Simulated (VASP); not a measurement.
# SrTl (Pm-3m) in VASP: a series of runs

The runs below take SrTl through single point, with r2SCAN.

All numbers are computed with VASP 6.6.1; they aren't measurements. Logs are shortened: lines on timing, memory, paths and dates and some standing lists are left out, and cuts for length are marked.

## (1) The cell of the first run

It takes space group Pm-3m (No. 221, cubic). Conventional cell: a = 3.983 Å, b = 3.983 Å, c = 3.983 Å, α = 90.00°, β = 90.00°, γ = 90.00°. Sr (site symmetry m-3m) has 8 Tl at 3.45 Å and 6 Sr at 3.98 Å within 4.5 Å. Tl (site symmetry m-3m) has 8 Sr at 3.45 Å and 6 Tl at 3.98 Å within 4.5 Å.

## (2) Single point, r2SCAN

The input, POSCAR:

```
SrTl
1.0
    3.9829284400      0.0000000000      0.0000000000
    0.0000000000      3.9829284400      0.0000000000
    0.0000000000      0.0000000000      3.9829284400
Sr Tl
1 1
Direct
    0.0000000000      0.0000000000      0.0000000000
    0.5000000000      0.5000000000      0.5000000000
```

The input, INCAR.step1:

```
PREC = Accurate ; ENCUT = 520
ISMEAR = -1 ; SIGMA = 0.1
LREAL = False ; LASPH = True
NELM = 100 ; NBANDS = 18
GGA = PE ; ALGO = Normal
EDIFF = 1E-4 ; LWAVE = True
LCHARG = False
```

The input, INCAR.step2:

```
PREC = Accurate ; ENCUT = 520
EDIFF = 1E-6 ; ISMEAR = -1
SIGMA = 0.1 ; LREAL = False
LASPH = True ; NELM = 100
ALGO = Normal ; ISIF = 2
LWAVE = False ; LCHARG = True
METAGGA = R2SCAN ; LMIXTAU = True
LELF = True ; LVHAR = True
NBANDS = 18 ; ISTART = 1
```

The input, KPOINTS:

```
regular mesh
0
Gamma
  8 8 8
```

Potentials or basis: VASP PAW PBE potentials, release 64 (Sr_sv, Tl_d).

On the command line:

```
cat potpaw_PBE.64/Sr_sv/POTCAR potpaw_PBE.64/Tl_d/POTCAR > POTCAR
cp INCAR.step1 INCAR
mpirun -np 1 vasp_std > vasp.out
cp INCAR.step2 INCAR
mpirun -np 1 vasp_std > vasp.out
```

OUTCAR:

```text
PREC = Accurate
   ENCUT = 520
   EDIFF = 1E-6
   ISMEAR = -1
   LREAL = False
   LASPH = True
   NELM = 100
   ISIF = 2
   METAGGA = R2SCAN
   ISTART = 1

 ion  position               nearest neighbor table
   1  0.000  0.000  0.000-   2 3.45   2 3.45   2 3.45   2 3.45   2 3.45   2 3.45   2 3.45   2 3.45

   2  0.500  0.500  0.500-   1 3.45   1 3.45   1 3.45   1 3.45   1 3.45   1 3.45   1 3.45   1 3.45

  LATTYP: Found a simple cubic cell.
 ALAT       =     3.9829284400

  Lattice vectors:

 A1 = (   3.9829284400,   0.0000000000,   0.0000000000)
 A2 = (   0.0000000000,   3.9829284400,   0.0000000000)
 A3 = (   0.0000000000,   0.0000000000,   3.9829284400)

Analysis of symmetry for initial positions (statically):
=====================================================================
 Subroutine PRICEL returns:
 Original cell was already a primitive cell.

 Routine SETGRP: Setting up the symmetry group for a
 simple cubic supercell.

 Subroutine GETGRP returns: Found 48 space group operations
 (whereof 48 operations were pure point group operations)
 out of a pool of 48 trial point group operations.

The static configuration has the point symmetry O_h .

Analysis of symmetry for dynamics (positions and initial velocities):
=====================================================================
 Subroutine PRICEL returns:
 Original cell was already a primitive cell.

 Routine SETGRP: Setting up the symmetry group for a
 simple cubic supercell.

 Subroutine GETGRP returns: Found 48 space group operations
 (whereof 48 operations were pure point group operations)
 out of a pool of 48 trial point group operations.

The dynamic configuration has the point symmetry O_h .

 Subroutine INISYM returns: Found 48 space group operations
 (whereof 48 operations are pure point group operations),
 and found     1 'primitive' translations

----------------------------------------------------------------------------------------

                                     Primitive cell

  volume of cell :      63.1841

  direct lattice vectors                    reciprocal lattice vectors
     3.982928440  0.000000000  0.000000000     0.251071546  0.000000000  0.000000000
     0.000000000  3.982928440  0.000000000     0.000000000  0.251071546  0.000000000
     0.000000000  0.000000000  3.982928440     0.000000000  0.000000000  0.251071546

  length of vectors
     3.982928440  3.982928440  3.982928440     0.251071546  0.251071546  0.251071546

  position of ions in fractional coordinates (direct lattice)
     0.000000000  0.000000000  0.000000000
     0.500000000  0.500000000  0.500000000

  ion indices of the primitive-cell ions
   primitive index   ion index
                 1           1
                 2           2

----------------------------------------------------------------------------------------

 KPOINTS: regular mesh

Automatic generation of k-mesh.
 Grid dimensions read from file:
 generate k-points for:    8    8    8

 Generating k-lattice:

  Cartesian coordinates                     Fractional coordinates (reciprocal lattice)
     0.031383943  0.000000000  0.000000000     0.125000000  0.000000000  0.000000000
     0.000000000  0.031383943  0.000000000     0.000000000  0.125000000  0.000000000
     0.000000000  0.000000000  0.031383943     0.000000000  0.000000000  0.125000000

  Length of vectors
     0.031383943  0.031383943  0.031383943

  Shift w.r.t. Gamma in fractional coordinates (k-lattice)
     0.000000000  0.000000000  0.000000000

 Subroutine IBZKPT returns following result:
 ===========================================

 Found     35 irreducible k-points:

 Following reciprocal coordinates:
            Coordinates               Weight
  0.000000  0.000000  0.000000      1.000000
  0.125000  0.000000  0.000000      6.000000
  0.250000  0.000000  0.000000      6.000000
  0.375000  0.000000  0.000000      6.000000
  0.500000  0.000000  0.000000      3.000000
  0.125000  0.125000  0.000000     12.000000
[... 16 lines left out ...]
  0.375000  0.375000  0.125000     24.000000
  0.500000  0.375000  0.125000     24.000000
 [... further k-points ...]
   k-points           NKPTS =     35   k-points in BZ     NKDIM =     35   number of bands    NBANDS=     18
   number of dos      NEDOS =    301   number of ions     NIONS =      2
   total plane-waves  NPLWV =  27000
   dimension x,y,z NGX =    30 NGY =   30 NGZ =   30
   dimension x,y,z NGXF=    60 NGYF=   60 NGZF=   60
   ions per type =               1   1
   NGX,Y,Z   is equivalent  to a cutoff of  12.52, 12.52, 12.52 a.u.
   NGXF,Y,Z  is equivalent  to a cutoff of  25.04, 25.04, 25.04 a.u.
 SYSTEM =  unknown system
   PREC   = accura    normal or accurate (medium, high low for compatibility)
   ISTART =      1    job   : 0-new  1-cont  2-samecut
   ICHARG =      0    charge: 1-file 2-atom 10-const
   ISPIN  =      1    spin polarized calculation?
   LNONCOLLINEAR =      F non collinear calculations
   LSORBIT =      F    spin-orbit coupling
   LASPH  =      T    aspherical Exc in radial PAW
   ENCUT  =  520.0 eV  38.22 Ry    6.18 a.u.   7.41  7.41  7.41*2*pi/ulx,y,z
   NELM   =    100;   NELMIN=  2; NELMDL=  0     # of ELM steps
   EDIFF  = 0.1E-05   stopping-criterion for ELM
   LREAL  =      F    real-space projection
   EDIFFG = 0.1E-04   stopping-criterion for IOM
   NSW    =      0    number of steps for IOM
   IBRION =     -1    ionic relax: 0-MD 1-quasi-New 2-CG
   NFREE  =      0    steps in history (QN), initial steepest desc. (CG)
   ISIF   =      2    stress and relaxation
   ISYM   =      2    0-nonsym 1-usesym 2-fastsym
   POTIM  = 0.5000    time-step for ionic-motion
   TEBEG  =    0.0;   TEEND  =   0.0 temperature during run
   PSTRESS=    0.0 pullay stress
   NELECT =      23.0000    total number of electrons
   NUPDOWN=      -1.0000    fix difference up-down
   EMIN   =  10.00;   EMAX   =-10.00  energy-range for DOS
   EFERMI =   0.00;   METHOD = LEGACY
   ISMEAR =    -1;   SIGMA  =   0.10  broadening in eV -4-tet -1-fermi 0-gaus
   EFERMI_NEDOS =   21; number of points for ismear=-14 and -15
   IALGO  =     38    algorithm
   IMIX   =      4    mixing-type and parameters
     AMIX     =   0.40;   BMIX     =  1.00
     AMIX_MAG =   1.60;   BMIX_MAG =  1.00
  volume/ion in A,a.u.               =      31.59       213.19
  Fermi-wavevector in a.u.,A,eV,Ry     =   1.168911  2.208922 18.590374  1.366354
  Thomas-Fermi vector in A             =   2.305392
   LORBIT       =      0    0 simple, 1 ext, 2 COOP (PROOUT), +10 PAW based schemes
   METAGGA = R2SCAN    functional components
   LHFCALC =     F    Hartree Fock is set to
   AEXX    =    0.0000 exact exchange contribution
   IVDW    =     0    specifies the selected vdW correction
   LEPSILON=     F    determine dielectric tensor
   LRPA    =     F    only Hartree local field effects (RPA)
 non-spin polarized calculation
  energy-cutoff  :      520.00
  volume of cell :       63.18
 maximum number of plane-waves:      1743
 NGX is ok and might be reduce to    30
   NGX = 15   NGY = 15   NGZ = 15

 number of electron      23.0000008 magnetization

 Free energy of the ion-electron system (eV)
  ---------------------------------------------------
  ext. energy  EPLUGINS =         0.00000000
  ---------------------------------------------------
  free energy    TOTEN  =       -69.31025255 eV

  energy without entropy =      -69.26956555  energy(sigma->0) =      -69.28990905

 E-fermi :   4.6929     XC(G=0): -10.0809

 val. band max:        4.6120015127   @ k =   0.2500   0.2500   0.0000
 cond. band min:       4.7424358843   @ k =   0.3750   0.2500   0.1250
 fundamental gap:      0.1304343716
 Fermi energy:         4.6928686222

 k-point     1 :       0.0000    0.0000    0.0000
  band No.  band energies     occupation
      1     -32.4946      2.00000
      2     -13.8307      2.00000
      3     -13.8307      2.00000
      4     -13.8307      2.00000
      5      -7.2899      2.00000
      6      -7.2899      2.00000
[... 10 lines left out ...]
     17      10.3076      0.00000
     18      10.3076      0.00000

 k-point     2 :       0.1250    0.0000    0.0000
  band No.  band energies     occupation
      1     -32.4927      2.00000
      2     -13.8695      2.00000
      3     -13.8285      2.00000
      4     -13.8285      2.00000
      5      -7.2868      2.00000
      6      -7.2612      2.00000
[... 10 lines left out ...]
     17      10.6857      0.00000
     18      10.6857      0.00000

 k-point     3 :       0.2500    0.0000    0.0000
  band No.  band energies     occupation
      1     -32.4880      2.00000
      2     -13.9615      2.00000
      3     -13.8234      2.00000
      4     -13.8234      2.00000
      5      -7.2794      2.00000
      6      -7.1925      2.00000
[... 10 lines left out ...]
     17      11.5683      0.00000
     18      11.5683      0.00000

 k-point     4 :       0.3750    0.0000    0.0000
  band No.  band energies     occupation
      1     -32.4833      2.00000
      2     -14.0509      2.00000
      3     -13.8182      2.00000
      4     -13.8182      2.00000
      5      -7.2720      2.00000
      6      -7.1613      2.00000
[... 375 lines left out ...]
      4     -13.8336      2.00000
      5      -7.2311      2.00000
      6      -7.1916      2.00000
[... 10 lines left out ...]
     17      11.2842      0.00000
     18      12.2724      0.00000

 k-point    23 :       0.3750    0.3750    0.1250
  band No.  band energies     occupation
      1     -32.4708      2.00000
      2     -14.0065      2.00000
      3     -13.9973      2.00000
      4     -13.8276      2.00000
      5      -7.2478      2.00000
      6      -7.1941      2.00000
[... 10 lines left out ...]
     17      11.1100      0.00000
     18      11.6738      0.00000

 k-point    24 :       0.5000    0.3750    0.1250
  band No.  band energies     occupation
      1     -32.4689      2.00000
      2     -14.0332      2.00000
      3     -13.9948      2.00000
      4     -13.8235      2.00000
      5      -7.2598      2.00000
      6      -7.1971      2.00000
[... 10 lines left out ...]
     17      11.3143      0.00000
     18      12.0660      0.00000

 [... further k-points ...]
[... 5 lines left out ...]
  --------------------------------------------------------------------------------------
  -------------------------------------------------------------------------------------
  Total        0.8534557      0.8534557      0.8534557     -0.0000000     -0.0000000      0.0000000
  in kB       21.6413341     21.6413341     21.6413341     -0.0000000     -0.0000000      0.0000000
  external PRESSURE =      21.6413341 kB  Pullay stress =       0.0000000 kB

 VOLUME and BASIS-vectors are now :
 -----------------------------------------------------------------------------
  energy-cutoff  :      520.00
  volume of cell :       63.18
      direct lattice vectors                 reciprocal lattice vectors
     3.982928440  0.000000000  0.000000000     0.251071546  0.000000000  0.000000000
     0.000000000  3.982928440  0.000000000     0.000000000  0.251071546  0.000000000
     0.000000000  0.000000000  3.982928440     0.000000000  0.000000000  0.251071546

 POSITION                                       TOTAL-FORCE (eV/Angst)
 -----------------------------------------------------------------------------------
      0.00000      0.00000      0.00000         0.000000      0.000000      0.000000
      1.99146      1.99146      1.99146         0.000000      0.000000      0.000000
 -----------------------------------------------------------------------------------
    total drift:                                0.000000      0.000000      0.000000

  FREE ENERGIE OF THE ION-ELECTRON SYSTEM (eV)
  ---------------------------------------------------
  free  energy   TOTEN  =       -69.3102525476 eV

  energy  without entropy=      -69.2695655543  energy(sigma->0) =      -69.28990905
```

It took 63 s on 1 thread of Intel Xeon 6975P-C (Granite Rapids), shared host; peak memory 0.19 GiB.

What came out:

- Free energy: -69.3103 eV
- Pressure: 2.2 GPa
- Band gap on the k mesh: zero (an odd number of electrons rules out a gap without spin polarisation)

Caveat: the PAW data sets were made with another functional, which shifts forces and pressure a little; spin-orbit coupling is left out, which moves the levels of the heavy elements.

[end of part 1 of 3]
